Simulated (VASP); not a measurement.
# LaBRh3 (Pm-3m) in VASP: notebook

LaBRh3 is run at these levels: r2SCAN+D3(BJ); tasks: single point.

All numbers are computed with VASP 6.6.1; they aren't measurements. Logs are shortened: lines on timing, memory, paths and dates and some standing lists are left out, and cuts for length are marked.

**1. The cell of the first run**

Symmetry: Pm-3m, No. 221, cubic system. Conventional cell: a = 4.204 Å, b = 4.204 Å, c = 4.204 Å, α = 90.00°, β = 90.00°, γ = 90.00°. La (site symmetry m-3m) has 12 Rh at 2.97 Å and 8 B at 3.64 Å within 3.9 Å. B (site symmetry m-3m) has 6 Rh at 2.10 Å within 2.8 Å. Within 2.8 Å of Rh (site symmetry 4/mmm) lie 2 B at 2.10 Å.

**2. Single point, r2SCAN+D3(BJ)**

File POSCAR:

```
LaBRh3
1.0
    4.2039531074      0.0000000000      0.0000000000
    0.0000000000      4.2039531074      0.0000000000
    0.0000000000      0.0000000000      4.2039531074
La B Rh
1 1 3
Direct
    0.0000000000      0.0000000000      0.0000000000
    0.5000000000      0.5000000000      0.5000000000
    0.0000000000      0.5000000000      0.5000000000
    0.5000000000      0.0000000000      0.5000000000
    0.5000000000      0.5000000000      0.0000000000
```

File INCAR.step1:

```
SYSTEM = LaBRh3
  PREC = Accurate
  ENCUT = 520
  ISMEAR = -1
  SIGMA = 0.1
  LREAL = .FALSE.
  LASPH = .TRUE.
  NELM = 60
  NBANDS = 38
  GGA = PE
  ALGO = Normal
  EDIFF = 1E-4
  LWAVE = .TRUE.
  LCHARG = .FALSE.
```

File INCAR.step2:

```
SYSTEM = LaBRh3
  PREC = Accurate
  ENCUT = 520
  EDIFF = 1E-6
  ISMEAR = -1
  SIGMA = 0.1
  LREAL = .FALSE.
  LASPH = .TRUE.
  NELM = 60
  ALGO = Normal
  ISIF = 2
  LWAVE = .FALSE.
  LCHARG = .FALSE.
  METAGGA = R2SCAN
  LMIXTAU = .TRUE.
  IVDW = 12
  VDW_S6 = 1.0
  VDW_S8 = 0.78981345
  VDW_A1 = 0.49484001
  VDW_A2 = 5.73083694
  NBANDS = 38
  ISTART = 1
```

File KPOINTS:

```
Automatic mesh
0
G
  6 6 6
  0 0 0
```

Potentials or basis: VASP PAW PBE potentials, release 64 (La, B, Rh_pv).

Run with:

```
$ cat potpaw_PBE.64/La/POTCAR potpaw_PBE.64/B/POTCAR potpaw_PBE.64/Rh_pv/POTCAR > POTCAR
$ cp INCAR.step1 INCAR
$ mpirun -np 1 vasp_std > vasp.out
$ cp INCAR.step2 INCAR
$ mpirun -np 1 vasp_std > vasp.out
```

OUTCAR:

```text
SYSTEM = LaBRh3
   PREC = Accurate
   ENCUT = 520
   EDIFF = 1E-6
   ISMEAR = -1
   LREAL = .FALSE.
   LASPH = .TRUE.
   NELM = 60
   ISIF = 2
   METAGGA = R2SCAN
   IVDW = 12
   ISTART = 1
 IVDW          = 12

 ion  position               nearest neighbor table
   1  0.000  0.000  0.000-   3 2.97   4 2.97   5 2.97   3 2.97   4 2.97   3 2.97   5 2.97   3 2.97
                             4 2.97   5 2.97   4 2.97   5 2.97
   2  0.500  0.500  0.500-   3 2.10   4 2.10   5 2.10   5 2.10   4 2.10   3 2.10
   3  0.000  0.500  0.500-   2 2.10   2 2.10   4 2.97   5 2.97   1 2.97   5 2.97   1 2.97   4 2.97
                             1 2.97   1 2.97   4 2.97   5 2.97   5 2.97   4 2.97
   4  0.500  0.000  0.500-   2 2.10   2 2.10   3 2.97   5 2.97   1 2.97   5 2.97   1 2.97   3 2.97
                             5 2.97   5 2.97   1 2.97   3 2.97   1 2.97   3 2.97
   5  0.500  0.500  0.000-   2 2.10   2 2.10   3 2.97   4 2.97   1 2.97   3 2.97   4 2.97   1 2.97
                             4 2.97   4 2.97   1 2.97   3 2.97   3 2.97   1 2.97

  LATTYP: Found a simple cubic cell.
 ALAT       =     4.2039531074

  Lattice vectors:

 A1 = (   4.2039531074,   0.0000000000,   0.0000000000)
 A2 = (   0.0000000000,   4.2039531074,   0.0000000000)
 A3 = (   0.0000000000,   0.0000000000,   4.2039531074)

Analysis of symmetry for initial positions (statically):
=====================================================================
 Subroutine PRICEL returns:
 Original cell was already a primitive cell.

 Routine SETGRP: Setting up the symmetry group for a
 simple cubic supercell.

 Subroutine GETGRP returns: Found 48 space group operations
 (whereof 48 operations were pure point group operations)
 out of a pool of 48 trial point group operations.

The static configuration has the point symmetry O_h .

Analysis of symmetry for dynamics (positions and initial velocities):
=====================================================================
 Subroutine PRICEL returns:
 Original cell was already a primitive cell.

 Routine SETGRP: Setting up the symmetry group for a
 simple cubic supercell.

 Subroutine GETGRP returns: Found 48 space group operations
 (whereof 48 operations were pure point group operations)
 out of a pool of 48 trial point group operations.

The dynamic configuration has the point symmetry O_h .

 Subroutine INISYM returns: Found 48 space group operations
 (whereof 48 operations are pure point group operations),
 and found     1 'primitive' translations

----------------------------------------------------------------------------------------

                                     Primitive cell

  volume of cell :      74.2974

  direct lattice vectors                    reciprocal lattice vectors
     4.203953107  0.000000000  0.000000000     0.237871350  0.000000000  0.000000000
     0.000000000  4.203953107  0.000000000     0.000000000  0.237871350  0.000000000
     0.000000000  0.000000000  4.203953107     0.000000000  0.000000000  0.237871350

  length of vectors
     4.203953107  4.203953107  4.203953107     0.237871350  0.237871350  0.237871350

  position of ions in fractional coordinates (direct lattice)
     0.000000000  0.000000000  0.000000000
     0.500000000  0.500000000  0.500000000
     0.000000000  0.500000000  0.500000000
     0.500000000  0.000000000  0.500000000
     0.500000000  0.500000000  0.000000000

  ion indices of the primitive-cell ions
   primitive index   ion index
                 1           1
                 2           2
                 3           3
                 4           4
                 5           5

----------------------------------------------------------------------------------------

 KPOINTS: Automatic mesh

Automatic generation of k-mesh.
 Grid dimensions read from file:
 generate k-points for:    6    6    6

 Generating k-lattice:

  Cartesian coordinates                     Fractional coordinates (reciprocal lattice)
     0.039645225  0.000000000  0.000000000     0.166666667  0.000000000  0.000000000
     0.000000000  0.039645225  0.000000000     0.000000000  0.166666667  0.000000000
     0.000000000  0.000000000  0.039645225     0.000000000  0.000000000  0.166666667

  Length of vectors
     0.039645225  0.039645225  0.039645225

  Shift w.r.t. Gamma in fractional coordinates (k-lattice)
     0.000000000  0.000000000  0.000000000

 Subroutine IBZKPT returns following result:
 ===========================================

 Found     20 irreducible k-points:

 Following reciprocal coordinates:
            Coordinates               Weight
  0.000000  0.000000  0.000000      1.000000
  0.166667  0.000000  0.000000      6.000000
  0.333333  0.000000  0.000000      6.000000
  0.500000  0.000000  0.000000      3.000000
  0.166667  0.166667  0.000000     12.000000
  0.333333  0.166667  0.000000     24.000000
[... 12 lines left out ...]
  0.500000  0.500000  0.333333      6.000000
[... 43 lines left out ...]
   LORBIT       =      0    0 simple, 1 ext, 2 COOP (PROOUT), +10 PAW based schemes
   METAGGA = R2SCAN    functional components
   LHFCALC =     F    Hartree Fock is set to
   AEXX    =    0.0000 exact exchange contribution
   IVDW    =    12    specifies the selected vdW correction
   LEPSILON=     F    determine dielectric tensor
   LRPA    =     F    only Hartree local field effects (RPA)
 non-spin polarized calculation
  energy-cutoff  :      520.00
  volume of cell :       74.30
 maximum number of plane-waves:      2016
 NGX is ok and might be reduce to    32
   NGX = 15   NGY = 15   NGZ = 15

 number of electron      58.9999965 magnetization

 Free energy of the ion-electron system (eV)
  ---------------------------------------------------
  ext. energy  EPLUGINS =         0.00000000
  ---------------------------------------------------
  free energy    TOTEN  =      -113.18051052 eV

  energy without entropy =     -113.08341894  energy(sigma->0) =     -113.13196473

 E-fermi :  10.7707     XC(G=0): -13.7360

 val. band max:       10.7658617914   @ k =   0.3333   0.1667   0.1667
 cond. band min:      10.7974110491   @ k =   0.1667   0.1667   0.0000
 fundamental gap:      0.0315492577
 Fermi energy:        10.7706727249

 k-point     1 :       0.0000    0.0000    0.0000
  band No.  band energies     occupation
      1     -36.9789      2.00000
      2     -36.9789      2.00000
      3     -36.9789      2.00000
      4     -36.5243      2.00000
      5     -36.5243      2.00000
      6     -36.5243      2.00000
[... 30 lines left out ...]
     37      14.8513      0.00000
     38      14.8539      0.00000

 k-point     2 :       0.1667    0.0000    0.0000
  band No.  band energies     occupation
      1     -36.9759      2.00000
      2     -36.9759      2.00000
      3     -36.9729      2.00000
      4     -36.5315      2.00000
      5     -36.5258      2.00000
      6     -36.5258      2.00000
[... 30 lines left out ...]
     37      14.8592      0.00000
     38      14.9734      0.00000

 k-point     3 :       0.3333    0.0000    0.0000
  band No.  band energies     occupation
      1     -36.9696      2.00000
      2     -36.9696      2.00000
      3     -36.9603      2.00000
      4     -36.5464      2.00000
      5     -36.5309      2.00000
      6     -36.5309      2.00000
[... 30 lines left out ...]
     37      14.9717      0.00000
     38      15.0102      0.00000

 k-point     4 :       0.5000    0.0000    0.0000
  band No.  band energies     occupation
      1     -36.9664      2.00000
      2     -36.9664      2.00000
      3     -36.9537      2.00000
      4     -36.5542      2.00000
      5     -36.5340      2.00000
      6     -36.5340      2.00000
[... 30 lines left out ...]
     37      14.9956      0.00000
     38      14.9957      0.00000
[... 539 lines left out ...]
      4     -36.6132      2.00000
      5     -36.6085      2.00000
      6     -36.5993      2.00000
[... 30 lines left out ...]
     37      14.8852      0.00000
     38      14.9229      0.00000

 k-point    19 :       0.5000    0.5000    0.3333
  band No.  band energies     occupation
      1     -37.1275      2.00000
      2     -36.8737      2.00000
      3     -36.8563      2.00000
      4     -36.6226      2.00000
      5     -36.6105      2.00000
      6     -36.6105      2.00000
[... 30 lines left out ...]
     37      14.8512      0.00000
     38      14.8604      0.00000

 k-point    20 :       0.5000    0.5000    0.5000
  band No.  band energies     occupation
      1     -37.1441      2.00000
      2     -36.8563      2.00000
      3     -36.8563      2.00000
      4     -36.6223      2.00000
      5     -36.6223      2.00000
      6     -36.6223      2.00000
[... 30 lines left out ...]
     37      14.8530      0.00000
     38      14.8530      0.00000

------------------------ aborting loop because EDIFF is reached ----------------------------------------

 Edisp (eV)   -1.26853

 E8    (eV) :    -0.4800

  FORCE on cell =-STRESS in cart. coord.  units (eV):
  Direction    XX          YY          ZZ          XY          YZ          ZX
  --------------------------------------------------------------------------------------
  -------------------------------------------------------------------------------------
  Total       2.32503     2.32503     2.32503    -0.00000    -0.00000     0.00000
  in kB      50.13782    50.13782    50.13782    -0.00000    -0.00000     0.00000
  external pressure =       50.14 kB  Pullay stress =        0.00 kB

 VOLUME and BASIS-vectors are now :
 -----------------------------------------------------------------------------
  energy-cutoff  :      520.00
  volume of cell :       74.30
      direct lattice vectors                 reciprocal lattice vectors
     4.203953107  0.000000000  0.000000000     0.237871350  0.000000000  0.000000000
     0.000000000  4.203953107  0.000000000     0.000000000  0.237871350  0.000000000
     0.000000000  0.000000000  4.203953107     0.000000000  0.000000000  0.237871350

 POSITION                                       TOTAL-FORCE (eV/Angst)
 -----------------------------------------------------------------------------------
      0.00000      0.00000      0.00000         0.000000      0.000000      0.000000
      2.10198      2.10198      2.10198         0.000000      0.000000      0.000000
      0.00000      2.10198      2.10198         0.000000      0.000000      0.000000
      2.10198      0.00000      2.10198         0.000000      0.000000      0.000000
      2.10198      2.10198      0.00000         0.000000      0.000000      0.000000
 -----------------------------------------------------------------------------------
    total drift:                                0.000000     -0.000000     -0.000000

  FREE ENERGIE OF THE ION-ELECTRON SYSTEM (eV)
  ---------------------------------------------------
  free  energy   TOTEN  =      -114.4490386472 eV

  energy  without entropy=     -114.3519470696  energy(sigma->0) =     -114.40049286
```

It took 2.7 min on 1 thread of Intel Xeon Platinum 8259CL at 2.50GHz (Skylake/Cascade Lake), shared host; peak memory 0.23 GiB.

Results:

* Free energy: -114.4490 eV
* Pressure: 5.0 GPa
* Band gap on the k mesh: zero (an odd number of electrons rules out a gap without spin polarisation)
* Dispersion energy per atom: -0.254 eV

Caveat: the cell stands under pressure; the PAW data sets were made with another functional, which shifts forces and pressure a little; spin-orbit coupling is left out, which moves the levels of the heavy elements.

**3. Single point, r2SCAN+D3(BJ)**

This run uses another cell than the first one, of 15.27 Å³/atom.

POSCAR: that of step 2 with these lines changed.

```diff
@@ -2,5 +2,5 @@
 1.0
-    4.2039531074      0.0000000000      0.0000000000
-    0.0000000000      4.2039531074      0.0000000000
-    0.0000000000      0.0000000000      4.2039531074
+    4.2420000000      0.0000000000      0.0000000000
+    0.0000000000      4.2420000000      0.0000000000
+    0.0000000000      0.0000000000      4.2420000000
 La B Rh
```

File INCAR.step1:

```
SYSTEM = LaBRh3
PREC     = Accurate       ! precision mode
ENCUT    = 520            ! plane-wave cutoff, eV
ISMEAR   = -1             ! smearing method
SIGMA    = 0.1            ! smearing width, eV
LREAL    = .FALSE.        ! projectors in reciprocal space
LASPH    = .TRUE.         ! aspherical terms in the spheres
NELM     = 80             ! most SCF steps
NBANDS   = 38             ! bands
GGA      = PE             ! functional
ALGO     = Normal         ! electronic algorithm
EDIFF    = 1E-4           ! SCF threshold, eV
LWAVE    = .TRUE.         ! write WAVECAR
LCHARG   = .FALSE.        ! write CHGCAR
```

File INCAR.step2:

```
SYSTEM = LaBRh3
PREC     = Accurate       ! precision mode
ENCUT    = 520            ! plane-wave cutoff, eV
EDIFF    = 1E-7           ! SCF threshold, eV
ISMEAR   = -1             ! smearing method
SIGMA    = 0.1            ! smearing width, eV
LREAL    = .FALSE.        ! projectors in reciprocal space
LASPH    = .TRUE.         ! aspherical terms in the spheres
NELM     = 80             ! most SCF steps
ALGO     = Normal         ! electronic algorithm
ISIF     = 2              ! what is computed and relaxed
LWAVE    = .FALSE.        ! write WAVECAR
LCHARG   = .FALSE.        ! write CHGCAR
METAGGA  = R2SCAN         ! meta-GGA
LMIXTAU  = .TRUE.       
IVDW     = 12             ! dispersion correction
VDW_S6   = 1.0          
VDW_S8   = 0.78981345   
VDW_A1   = 0.49484001   
VDW_A2   = 5.73083694   
NBANDS   = 38             ! bands
ISTART   = 1
```

File KPOINTS:

```
regular mesh
0
G
  6 6 6
  0 0 0
```

Potentials or basis: VASP PAW PBE potentials, release 64 (La, B, Rh_pv).

Run with:

```
$ cat potpaw_PBE.64/La/POTCAR potpaw_PBE.64/B/POTCAR potpaw_PBE.64/Rh_pv/POTCAR > POTCAR
$ cp INCAR.step1 INCAR
$ mpirun -np 1 vasp_std > vasp.out
$ cp INCAR.step2 INCAR
$ mpirun -np 1 vasp_std > vasp.out
```

Wall time 2.9 min (1 thread of Intel Xeon Platinum 8259CL at 2.50GHz (Skylake/Cascade Lake), shared host); peak memory 0.23 GiB.

It converged, with:

```
Free energy                : -114.4795 eV
Pressure                   : -0.2 GPa
Band gap on the k mesh     : zero (an odd number of electrons rules out a gap without spin polarisation)
Dispersion energy per atom : -0.247 eV
```

Levels at points of the mesh, in eV from the Fermi level:
```tsv
k point	band 27	band 28	band 29	band 30	band 31	band 32
(0.00, 0.00, 0.00)	-0.58	-0.58	0.16	0.27	0.27	0.27
(0.50, 0.00, 0.00)	-1.23	-1.10	-0.85	0.27	1.85	1.85
(0.50, 0.50, 0.00)	-1.51	-1.25	-1.12	-0.32	1.75	1.75
(0.50, 0.50, 0.50)	0.06	0.06	0.06	2.20	2.20	2.20
```

Caveat: the PAW data sets were made with another functional, which shifts forces and pressure a little; spin-orbit coupling is left out, which moves the levels of the heavy elements.

**4. Single point, r2SCAN+D3(BJ)**

This run uses another cell than the first one, of 15.67 Å³/atom.

POSCAR: that of step 3 with these lines changed.

```diff
@@ -2,5 +2,5 @@
 1.0
-    4.2420000000      0.0000000000      0.0000000000
-    0.0000000000      4.2420000000      0.0000000000
-    0.0000000000      0.0000000000      4.2420000000
+    4.2793763752      0.0000000000      0.0000000000
+    0.0000000000      4.2793763752      0.0000000000
+    0.0000000000      0.0000000000      4.2793763752
 La B Rh
```

File INCAR.step1:

```
PREC = Accurate ; ENCUT = 520
ISMEAR = -1 ; SIGMA = 0.1
LREAL = False ; LASPH = True
NELM = 60 ; NBANDS = 38
GGA = PE ; ALGO = Normal
EDIFF = 1E-4 ; LWAVE = True
LCHARG = False
```

File INCAR.step2:

```
PREC = Accurate ; ENCUT = 520
EDIFF = 1E-7 ; ISMEAR = -1
SIGMA = 0.1 ; LREAL = False
LASPH = True ; NELM = 60
ALGO = Normal ; ISIF = 2
LWAVE = False ; LCHARG = True
METAGGA = R2SCAN ; LMIXTAU = True
IVDW = 12 ; VDW_S6 = 1.0
VDW_S8 = 0.78981345 ; VDW_A1 = 0.49484001
VDW_A2 = 5.73083694 ; LELF = True
LVHAR = True ; NBANDS = 38
ISTART = 1
```

File KPOINTS:

```
regular mesh
0
Gamma
  6 6 6
```

Run with:

```
$ cat potpaw_PBE.64/La/POTCAR potpaw_PBE.64/B/POTCAR potpaw_PBE.64/Rh_pv/POTCAR > POTCAR
$ cp INCAR.step1 INCAR
$ mpirun -np 1 vasp_std > vasp.out
$ cp INCAR.step2 INCAR
$ mpirun -np 1 vasp_std > vasp.out
```

It took 2.8 min on 1 thread of Intel Xeon Platinum 8259CL at 2.50GHz (Skylake/Cascade Lake), shared host; peak memory 0.24 GiB.

It converged, with:

```yaml
Free_energy: -114.4481 eV
Pressure: -4.8 GPa
Band_gap_on_the_k_mesh: zero (an odd number of electrons rules out a gap without spin polarisation)
Dispersion_energy_per_atom: -0.240 eV
```

Levels at points of the mesh, in eV from the Fermi level:
| k point | band 26 | band 27 | band 28 | band 29 | band 30 | band 31 | band 32 | band 33 |
| --- | --- | --- | --- | --- | --- | --- | --- | --- |
| (0.00, 0.00, 0.00) | -0.55 | -0.55 | -0.55 | 0.15 | 0.25 | 0.25 | 0.25 | 3.62 |
| (0.50, 0.00, 0.00) | -1.20 | -1.20 | -1.12 | -0.81 | 0.25 | 1.81 | 1.81 | 3.37 |
| (0.50, 0.50, 0.00) | -1.68 | -1.44 | -1.20 | -1.08 | -0.28 | 1.67 | 1.67 | 3.45 |
| (0.50, 0.50, 0.50) | -1.41 | 0.05 | 0.05 | 0.05 | 2.13 | 2.13 | 2.13 | 2.86 |

Caveat: the cell stands under tension; the PAW data sets were made with another functional, which shifts forces and pressure a little; spin-orbit coupling is left out, which moves the levels of the heavy elements.

**5. Summary**

```tsv
cell	gap on the mesh (eV)	pressure (GPa)
a = 4.204 Å, 5 atoms	none	5.0
a = 4.242 Å, 5 atoms	none	-0.2
a = 4.279 Å, 5 atoms	none	-4.8
```

Alike in all rows: task single point; level r2SCAN+D3(BJ); potentials or basis VASP PAW PBE potentials, release 64 (La, B, Rh_pv); no spin polarisation; k mesh 6 × 6 × 6; cutoff (eV) 520; smearing fermi-dirac 0.1 eV.

Caveats: the PAW data sets were made with another functional, which shifts forces and pressure a little; spin-orbit coupling is left out, which moves the levels of the heavy elements; the cell stands under pressure (at least some runs); the cell stands under tension (at least some runs).

Total energies depend on the potentials used, so only differences within one code and one set of settings carry meaning.

The gap in the log of VASP goes by the Fermi energy; the results here count the filled bands.